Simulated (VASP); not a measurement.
CuAs2, 6 atoms in the cell. The typed cell holds 6 atoms: a = 4.806 Å, b = 5.961 Å, c = 3.821 Å, α = 90.00°, β = 90.00°, γ = 90.00°. The cell comes from a database or a generator and needn't be the stable form of this composition.

| Item | Value |
| --- | --- |
| Program | VASP 6.6.1 |
| Task | single point |
| Functional | PBEsol |
| Potentials or basis | VASP PAW PBE potentials, release 64 (As, Cu) |
| Cutoff | 520 eV |
| k mesh | 6 × 5 × 7 |
| Occupations | fermi-dirac, width 0.02 eV |
| Spin | no spin polarisation |
| Dipole correction | no |
| Further INCAR settings | ALGO = Fast; EDIFF = 1e-06; NBANDS = 30 |

Potentials or basis: VASP PAW PBE potentials, release 64 (As, Cu).

Run with:

```bash
$ cat potpaw_PBE.64/As/POTCAR potpaw_PBE.64/Cu/POTCAR > POTCAR
$ mpirun -np 1 vasp_std > vasp.out
```

Hardware: 1 thread of Intel(R) Xeon(R) Platinum 8559C (Emerald Rapids) (shared host).

Q: How long does it take, and how much memory?

A: Run time: 5.7 min on 1 thread of Intel(R) Xeon(R) Platinum 8559C (Emerald Rapids) (shared host), peak memory 0.42 GiB. Counts: scf iterations 21, k points 106.
